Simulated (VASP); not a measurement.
# Rb8Tl4Ir4F23 (a cell with a defect) in VASP: notebook, part 2 of 2

VASP 6.6.1. The steps go on from the part before.

## 4. Single point, PBE

Input file INCAR:

```
SYSTEM = Rb8Tl4Ir4F23
ALGO = Fast
EDIFF = 1E-6
ENCUT = 520
GGA = PE
ISIF = 2
ISMEAR = -1
LASPH = .TRUE.
LCHARG = .TRUE.
LELF = .TRUE.
LREAL = Auto
LVHAR = .TRUE.
LWAVE = .FALSE.
NBANDS = 186
NELM = 100
PREC = Accurate
SIGMA = 0.05
```

Input file KPOINTS:

```
k-points
0
G
  1 1 1
  0 0 0
```

Input file POSCAR:

```
Rb8Tl4Ir4F23
1.0
    9.2540160000      0.0000000000      0.0000000000
    0.0000000000      9.2540160000      0.0000000000
    0.0000000000      0.0000000000      9.2540160000
Rb Tl Ir F
8 4 4 23
Direct
    0.7588056904      0.7438176031      0.7667373819
    0.2312833693      0.2465524157      0.2705528065
    0.2374968878      0.2264530340      0.7962380873
    0.7257065473      0.7454277148      0.2788194877
    0.2223250965      0.7861343659      0.2119728343
    0.7344595039      0.2236650553      0.7323198923
    0.7159594278      0.2386747548      0.2291005332
    0.2166086594      0.7514899477      0.7505390092
    0.5051320421      0.4827849876      0.5246695057
   -0.0224226973      0.0154527505      0.5030248489
   -0.0066781817      0.5022576144     -0.0131834654
    0.4842222015     -0.0215149833     -0.0026366931
   -0.0197535859      0.0117246393      0.0248432680
    0.4852920073      0.5112591117     -0.0142208529
    0.4725083683      0.0038145601      0.5022360022
    0.0051112944      0.5048078586      0.4751234491
    0.2132371502      0.4402629086      0.5297159633
    0.4734268884      0.5483132945      0.2894419028
    0.7735452370      0.5468004378      0.4872587210
    0.4538353943      0.2234597390      0.4790028459
    0.5067637661      0.7880470490      0.5482376516
    0.6995989633      0.0175167192      0.5082766228
    0.0154743627      0.0104927417      0.2358651638
    0.2682835214     -0.0186621679      0.5496640594
    0.0194402084      0.7225511605      0.4714493686
   -0.0037064989      0.2788194877      0.4700769914
   -0.0310135621      0.0141668223      0.7975564339
    0.6921643533      0.4735025312     -0.0019667137
   -0.0309811438      0.5044620627      0.6834870396
    0.2686077050      0.5404572458     -0.0542034939
   -0.0207909733      0.2260856260      0.0181434741
   -0.0399178043      0.7958274548     -0.0185541067
    0.0811755675      0.5123829481      0.2604382789
    0.2015773476      0.0002701530      0.0300734297
    0.4943691474      0.0496973422      0.7145006017
    0.7678179938      0.0228225238      0.0599631555
    0.5327416767      0.7300938317     -0.0013723771
    0.4623722284      0.2920677898     -0.0147827711
    0.4403385514     -0.0301922971      0.2853571898
```

Run with:

```bash
> cat potpaw_PBE.64/Rb_sv/POTCAR potpaw_PBE.64/Tl_d/POTCAR potpaw_PBE.64/Ir/POTCAR potpaw_PBE.64/F/POTCAR > POTCAR
> mpirun -np 1 vasp_gam > vasp.out
```

It took 3.5 min on 1 thread of AMD EPYC 9R45 (Zen 5), shared host; peak memory 0.73 GiB.

The run converged. Its results:

- Free energy: -170.2131 eV
- Pressure: 0.7 GPa
- Largest force: 2.405 eV/Å
- Band gap on the k mesh: none (metal or under the smearing width)

Forces on the atoms (eV/Å):
```
Rb  -0.260 -0.048 -0.350
Rb   0.193  0.208 -0.033
Rb  -0.044  0.125 -0.398
Rb  -0.286  0.040 -0.063
Rb   0.107 -0.939  0.652
Rb   0.091  0.276  0.208
Rb  -0.135  0.513  0.341
Rb   0.020  0.051 -0.448
Tl  -0.412  0.564  0.235
Tl   0.303 -0.443  0.266
Tl  -0.106  0.060  0.263
Tl   0.117  0.909  0.105
Ir   0.564 -0.891 -1.993
Ir  -0.683 -0.163 -0.538
Ir   2.103 -0.281  1.132
Ir   0.535 -0.944 -0.402
F   -0.210  0.731 -0.404
F    0.099  0.089 -0.092
F    0.946 -0.255 -0.537
F    0.058 -0.332 -0.318
F   -0.237  0.139 -0.107
F   -0.174  0.115 -0.689
F   -0.379  0.053  0.962
F   -1.704  0.059 -0.246
F   -0.016  0.353  0.238
F   -0.524  0.458  0.072
F   -0.186  0.128  0.332
F    1.297 -0.072  0.271
F   -0.336 -0.040  1.496
F    0.017 -0.051  0.308
F    0.265  1.104  0.422
F    0.351 -0.603  0.686
F   -0.697 -0.077  0.022
F    0.187  0.307 -0.991
F   -0.018 -0.236  0.480
F   -0.897 -0.316 -0.540
F   -0.142 -0.671 -0.134
F   -0.097 -0.021  0.014
F    0.290  0.100 -0.223
```

Stress tensor (GPa, compression positive):
```
 0.71  0.20 -0.17
 0.20  0.87  0.05
-0.17  0.05  0.58
```

Levels at points of the mesh, in eV from the Fermi level:
```csv
k point,band 158,band 159,band 160,band 161,band 162,band 163,band 164,band 165
"(0.00, 0.00, 0.00)",-0.19,-0.12,-0.08,-0.06,1.68,2.03,2.10,2.28
```

Caveat: an odd number of electrons without spin polarisation forces a metal; a magnetic or distorted state may lie lower. Spin-orbit coupling is left out, which matters for the levels of Ir, Tl.

## 5. Single point, PBE

Input file INCAR:

```
SYSTEM = Rb8Tl4Ir4F23
  PREC = Accurate
  ENCUT = 520
  EDIFF = 1E-7
  ISMEAR = -1
  SIGMA = 0.05
  LREAL = Auto
  LASPH = .True.
  NELM = 100
  ALGO = Fast
  ISIF = 2
  LWAVE = .False.
  LCHARG = .False.
  GGA = PE
  NBANDS = 186
```

Input file KPOINTS:

```
regular mesh
0
Gamma
  1 1 1
  0 0 0
```

Input file POSCAR:

```
Rb8Tl4Ir4F23
1.0
    9.2540160000      0.0000000000      0.0000000000
    0.0000000000      9.2540160000      0.0000000000
    0.0000000000      0.0000000000      9.2540160000
Rb Tl Ir F
8 4 4 23
Direct
    0.7969512912      0.7169319785      0.7583734456
    0.2154091802      0.2502805269      0.2716010000
    0.2126212014      0.2793381814      0.7660565964
    0.7686500650      0.7861883965      0.2866215057
    0.2839199759      0.7072388896      0.2392474791
    0.6803424589      0.2230058820      0.7739990940
    0.6979456271      0.3271660650      0.2435050901
    0.2401551932      0.7640466582      0.7341461264
    0.5172781201      0.5012202270      0.5313801057
   -0.0164361073      0.0012643159      0.5011121658
   -0.0090987524      0.5133014682      0.0071320387
    0.4571636790     -0.0197751981     -0.0085152219
   -0.0439592929      0.0173546274     -0.0037281111
    0.4714493686      0.4575418932     -0.0178949334
    0.4793054172      0.0048411414      0.4943907596
    0.0278041447      0.5003773497      0.4975245342
    0.2559321272      0.5108484792      0.4810343963
    0.5335629418      0.6101783269      0.2925324529
    0.7987775253      0.5110213771      0.5382636036
    0.4980756463      0.2180890977      0.4248101581
    0.4766363058      0.8116800317      0.5891280067
    0.6843731413     -0.0214285344      0.5428237859
   -0.0490705873      0.0365138768      0.2173867000
    0.2672569401      0.0098551807      0.4750910307
    0.0574453297      0.7067526142      0.4841789770
    0.0162199849      0.2634099617      0.5020631043
   -0.0606979716     -0.0015993056      0.7747339101
    0.7051425025      0.4791433254     -0.0653770212
    0.0515127702      0.5065260315      0.7113560210
    0.2551324744      0.4743886330      0.0241732887
   -0.0312188784      0.2275984826     -0.0521719435
   -0.0353468159      0.8007874635     -0.0024097646
    0.0057704677      0.4893334959      0.2765393965
    0.1594659011      0.0045493762     -0.0089798851
    0.4458604783      0.0645449500      0.7021059830
    0.7318444230      0.0433973747      0.0490165567
    0.5037164405      0.6474594382     -0.1008643166
    0.4659922784      0.2501724657      0.0000000000
    0.4708010014     -0.0301382665      0.2766366516
```

Run with:

```bash
> cat potpaw_PBE.64/Rb_sv/POTCAR potpaw_PBE.64/Tl_d/POTCAR potpaw_PBE.64/Ir/POTCAR potpaw_PBE.64/F/POTCAR > POTCAR
> mpirun -np 1 vasp_gam > vasp.out
```

Run time: 4.1 min. Hardware: 1 thread of AMD EPYC 9R45 (Zen 5), shared host; peak memory 0.74 GiB.

It converged, with:

```
Free energy            : -169.6162 eV
Pressure               : 1.4 GPa
Largest force          : 3.717 eV/Å
Band gap on the k mesh : none (metal or under the smearing width)
```

Forces in eV/Å, atoms in the order of the input:
```
Rb  -0.481  0.226 -0.087
Rb   0.152 -0.193 -0.122
Rb   0.143 -0.543 -0.083
Rb  -0.283  0.043 -0.229
Rb  -0.274  0.293  0.117
Rb   0.667 -0.028 -0.102
Rb   0.304 -0.234 -0.245
Rb  -0.110  0.012  0.117
Tl   0.034  0.339 -0.004
Tl  -0.028  0.101 -0.041
Tl  -0.441 -0.260 -0.253
Tl   0.316 -0.240  0.196
Ir  -3.665  0.474  0.400
Ir   1.952  1.623 -1.580
Ir  -0.499  0.836  0.339
Ir  -0.298 -2.461 -0.322
F   -0.984 -0.452 -0.020
F    0.531 -0.315  0.388
F    1.005 -0.189 -0.580
F   -0.241 -0.120  0.135
F   -0.139 -0.977 -0.355
F    1.736  0.256 -0.214
F    0.608 -0.020  0.007
F   -1.314  0.202 -0.230
F   -0.352  1.811  0.021
F   -0.056  1.197  0.149
F    0.342 -0.099  0.194
F   -0.815 -0.757  0.597
F   -0.115  0.522  0.831
F    0.226 -0.279  0.002
F   -0.086  0.984  0.528
F   -0.164 -0.912  0.579
F   -0.115  0.127  0.072
F    3.061 -0.203 -0.519
F    0.104 -0.050  0.467
F    0.183 -0.259 -0.930
F   -0.800  1.509  0.201
F   -0.470 -1.565  0.781
F    0.362 -0.402 -0.204
```

Stress tensor (GPa, compression positive):
```
 1.25 -0.07  0.53
-0.07  2.33 -0.22
 0.53 -0.22  0.51
```

Levels at points of the mesh, in eV from the Fermi level:
```csv
k point,band 157,band 158,band 159,band 160,band 161,band 162,band 163,band 164,band 165,band 166
"(0.00, 0.00, 0.00)",-0.20,-0.17,-0.15,-0.14,-0.04,1.44,2.04,2.11,2.20,2.35
```

Caveat: an odd number of electrons without spin polarisation forces a metal; a magnetic or distorted state may lie lower.

## 6. Single point, PBE

Input file INCAR:

```
SYSTEM = Rb8Tl4Ir4F23
ALGO     = Fast           ! electronic algorithm
EDIFF    = 1E-7           ! SCF threshold, eV
ENCUT    = 520            ! plane-wave cutoff, eV
GGA      = PE             ! functional
ISIF     = 2              ! what is computed and relaxed
ISMEAR   = -1             ! smearing method
LASPH    = .TRUE.         ! aspherical terms in the spheres
LCHARG   = .TRUE.         ! write CHGCAR
LELF     = .TRUE.         ! ELF
LREAL    = Auto         
LVHAR    = .TRUE.       
LWAVE    = .FALSE.        ! write WAVECAR
NBANDS   = 186            ! bands
NELM     = 100            ! most SCF steps
PREC     = Accurate       ! precision mode
SIGMA    = 0.05           ! smearing width, eV
```

Input file KPOINTS:

```
k-points
0
G
  1 1 1
  0 0 0
```

Input file POSCAR:

```
Rb8Tl4Ir4F23
1.0
    9.2540160000      0.0000000000      0.0000000000
    0.0000000000      9.2540160000      0.0000000000
    0.0000000000      0.0000000000      9.2540160000
Rb Tl Ir F
8 4 4 23
Direct
    0.7529595799      0.7435366440      0.7372042581
    0.2222818720      0.2279442785      0.2408683970
    0.2292085944      0.2511990470      0.7300289950
    0.7663699739      0.8361883100      0.2419922334
    0.3285168299      0.6892034766      0.2999130324
    0.7297804542      0.2278470234      0.7587084353
    0.7480319896      0.3104381925      0.2569479024
    0.2437752431      0.8008847186      0.7311528314
    0.5318987994      0.5297916062      0.5567960980
   -0.0141884345      0.0061811002      0.4953308920
   -0.0314241946      0.5093032041      0.0216122384
    0.4519551295     -0.0236329827      0.0052841923
   -0.0530472392      0.0041171314     -0.0227252687
    0.4641768504      0.4375289604     -0.0415279161
    0.4854108746      0.0045385701      0.4908031281
   -0.0006051427      0.4988104624      0.5208873639
    0.2326881648      0.5190395175      0.5128368051
    0.6010687684      0.6292619334      0.3209741587
    0.7776839807      0.4816827635      0.5675806050
    0.5142848251      0.2249725957      0.4906734546
    0.4667811251      0.7907918033      0.5477513763
    0.6987993105      0.0165333624      0.5004962170
   -0.0676355001      0.0584611049      0.2135721399
    0.2698828271     -0.0180246068      0.4674294922
   -0.0291765218      0.7288943525      0.5222489349
    0.0149340567      0.2779333859      0.5267442805
   -0.0699696218     -0.0307650214      0.7705519420
    0.6794671632      0.5067745723     -0.0793925578
    0.0263777370      0.5609132295      0.7476429693
    0.2629344924      0.4426942854     -0.0214933711
   -0.0022476728      0.2243782591     -0.0367191931
   -0.0447373335      0.7887818651     -0.0118327005
   -0.0019667137      0.4598760149      0.3091954887
    0.1869026377      0.0292737769     -0.0087097321
    0.4395821230      0.0021612238      0.7000204020
    0.7415591242     -0.0392910494     -0.0416251712
    0.4376154094      0.6251231898     -0.1045383972
    0.5060289500      0.2341902154      0.0253511556
    0.5102433365      0.0305597051      0.2741404381
```

Potentials or basis: VASP PAW PBE potentials, release 64 (Rb_sv, Tl_d, Ir, F).

Run with:

```bash
> cat potpaw_PBE.64/Rb_sv/POTCAR potpaw_PBE.64/Tl_d/POTCAR potpaw_PBE.64/Ir/POTCAR potpaw_PBE.64/F/POTCAR > POTCAR
> mpirun -np 1 vasp_gam > vasp.out
```

Wall time 4.4 min (1 thread of AMD EPYC 9R45 (Zen 5), shared host); peak memory 0.77 GiB.

It converged, with:

```
Free energy            : -168.9038 eV
Pressure               : 1.4 GPa
Largest force          : 4.548 eV/Å
Band gap on the k mesh : none (metal or under the smearing width)
```

Forces in eV/Å, atoms in the order of the input:
```
Rb  -0.002 -0.013  0.175
Rb   0.005 -0.015 -0.031
Rb   0.094  0.141  0.142
Rb  -0.321 -0.499  0.138
Rb  -0.324  0.287 -0.445
Rb  -0.061  0.033 -0.112
Rb  -0.557 -0.213  0.196
Rb  -0.795 -0.676  0.200
Tl  -0.953 -0.659 -0.194
Tl  -0.085 -0.117 -0.116
Tl   0.211  0.081 -0.734
Tl   0.259 -0.231 -0.106
Ir   3.389  1.822  2.424
Ir   3.865 -0.648  0.027
Ir  -0.341  0.665  0.058
Ir   0.927  1.920  2.695
F   -1.085 -0.313 -0.160
F   -0.055 -0.572 -0.005
F    1.354 -0.257 -0.451
F   -0.384  0.076 -0.258
F    0.286 -0.160 -0.677
F    1.190 -0.109  0.322
F    0.620 -0.073 -1.103
F   -0.774  0.260 -0.089
F    0.290 -0.876 -0.555
F   -0.028  0.143 -0.004
F    0.739  0.189 -1.331
F   -0.088 -1.132  0.401
F   -0.377 -0.821 -0.874
F   -2.918 -0.746  0.689
F   -1.142 -0.014 -0.126
F   -0.220 -0.555  0.286
F   -0.034  0.010 -0.718
F   -1.017 -0.425 -0.097
F    0.379  0.683  1.324
F   -1.593  0.245  0.222
F   -0.538  2.930 -0.785
F    0.016  0.019  0.083
F    0.070 -0.381 -0.415
```

Stress tensor (GPa, compression positive):
```
 1.81 -0.17  0.33
-0.17  1.52 -0.64
 0.33 -0.64  0.98
```

Levels at points of the mesh, in eV from the Fermi level:
```tsv
k point	band 157	band 158	band 159	band 160	band 161	band 162	band 163	band 164	band 165	band 166
(0.00, 0.00, 0.00)	-0.29	-0.20	-0.14	-0.07	-0.06	1.52	1.62	1.66	1.78	2.17
```

Caveat: an odd number of electrons without spin polarisation forces a metal; a magnetic or distorted state may lie lower. The run has no spin-orbit coupling, so splittings on Ir, Tl are missing.

## 7. Single point, PBE

Input file INCAR:

```
ALGO = Fast
EDIFF = 1E-6
ENCUT = 520
GGA = PE
ISIF = 2
ISMEAR = -1
LASPH = True
LCHARG = False
LREAL = Auto
LWAVE = False
NBANDS = 186
NELM = 100
PREC = Accurate
SIGMA = 0.05
```

Input file KPOINTS:

```
k-points
0
Gamma
  1 1 1
```

Input file POSCAR:

```
Rb8Tl4Ir4F23
1.0
    9.2540160000      0.0000000000      0.0000000000
    0.0000000000      9.2540160000      0.0000000000
    0.0000000000      0.0000000000      9.2540160000
Rb Tl Ir F
8 4 4 23
Direct
    0.7071956651      0.8052936152      0.7542238959
    0.2369025513      0.2279010540      0.2356598476
    0.2589794528      0.2265610952      0.7361776768
    0.7363721870      0.7654082292      0.2436996003
    0.3033385721      0.7020519524      0.2585472080
    0.7663159433      0.2430512331      0.6994044532
    0.7523760495      0.2560401884      0.2947260951
    0.1695912348      0.7550559671      0.7455573883
    0.4968221365      0.5065152254      0.5749611844
   -0.0060730390      0.0094553543      0.4686938082
   -0.0379294784      0.4936019129      0.0118110883
    0.4679049615     -0.0308298581      0.0071644570
   -0.0139290877      0.0120920474     -0.0164253012
    0.4610754941      0.4686721959     -0.0553813609
    0.4923808215      0.0377781927      0.5052617156
    0.0071212326      0.5035543487      0.5275331272
    0.2229086269      0.5144253046      0.5747558682
    0.5639389428      0.4962818305      0.3105786720
    0.7821685201      0.5124261726      0.5010041046
    0.4719464501      0.2537168728      0.5290784023
    0.5244101588      0.8214379573      0.4892686591
    0.7111615109      0.0401231206      0.4785489889
   -0.0354440710     -0.0247135946      0.1967578184
    0.2780522532      0.0276960835      0.5215033127
   -0.0458287515      0.7294778829      0.5585791077
    0.0378970600      0.2853139653      0.4969950344
   -0.0361140504      0.0225307585      0.7508956112
    0.6618748012      0.4965952080     -0.0868703923
   -0.0193753717      0.4857134459      0.7596269555
    0.2372267349      0.5057479909     -0.0029500705
   -0.0444131499      0.2302567880      0.0386102639
    0.0285605731      0.8002579637     -0.0090123034
    0.0422087016      0.5323418503      0.3212767300
    0.2067102542      0.0018802647     -0.0600604105
    0.5133338866      0.0339852449      0.7182179067
    0.7608372408     -0.0012102854     -0.0245082784
    0.4832388446      0.6736318589      0.0385130088
    0.4344924409      0.2548731275     -0.0343634591
    0.4508096809      0.0089366606      0.2953960745
```

Run with:

```bash
> cat potpaw_PBE.64/Rb_sv/POTCAR potpaw_PBE.64/Tl_d/POTCAR potpaw_PBE.64/Ir/POTCAR potpaw_PBE.64/F/POTCAR > POTCAR
> mpirun -np 1 vasp_gam > vasp.out
```

It took 3.4 min on 1 thread of AMD EPYC 9R45 (Zen 5), shared host; peak memory 0.75 GiB.

Results (log left out):

```
Free energy            : -169.1893 eV
Pressure               : 0.6 GPa
Largest force          : 3.725 eV/Å
Band gap on the k mesh : none (metal or under the smearing width)
```

Forces in eV/Å, atoms in the order of the input:
```
Rb   0.354 -0.387 -0.320
Rb   0.094  0.301 -0.028
Rb  -0.585  0.229  0.082
Rb  -0.133 -0.445  0.305
Rb  -0.138 -0.243  0.233
Rb  -0.045  0.288  0.560
Rb  -0.303  0.706 -0.510
Rb   0.442  0.008  0.166
Tl   0.464  0.780 -0.430
Tl   0.192 -0.531  0.457
Tl   0.023  0.525  0.450
Tl   0.233  0.333 -0.142
Ir  -0.899 -0.370 -0.888
Ir  -2.461  1.836  2.110
Ir   0.197 -1.656 -0.604
Ir  -1.698  1.435  2.342
F   -0.035 -0.133 -0.470
F   -0.380  0.058  0.069
F    0.920 -0.664  0.207
F    0.001  0.137 -0.210
F   -0.279 -0.236  0.203
F    0.439 -0.034  0.187
F    0.418  0.447  0.355
F   -0.837 -0.248  0.007
F    0.533 -0.775 -0.432
F   -0.087  0.209 -0.076
F    0.476  0.083  0.767
F    1.998 -0.431 -0.428
F    0.015 -0.180 -1.362
F    0.840 -0.749 -0.203
F    0.052 -0.357 -0.473
F   -0.633 -0.688 -0.406
F    0.060 -0.041 -1.247
F   -0.226  0.450  0.673
F    0.284  0.166  1.214
F    0.448  0.094  0.600
F    0.081  0.109 -1.159
F    0.086 -0.384 -0.268
F    0.088  0.356 -1.330
```

Stress tensor (GPa, compression positive):
```
0.46 0.36 0.15
0.36 0.21 0.00
0.15 0.00 1.17
```

Levels at points of the mesh, in eV from the Fermi level:
```tsv
k point	band 159	band 160	band 161	band 162	band 163	band 164
(0.00, 0.00, 0.00)	-0.12	-0.10	-0.06	1.59	1.74	1.94
```

Caveat: an odd number of electrons without spin polarisation forces a metal; a magnetic or distorted state may lie lower. The run has no spin-orbit coupling, so splittings on Ir, Tl are missing.
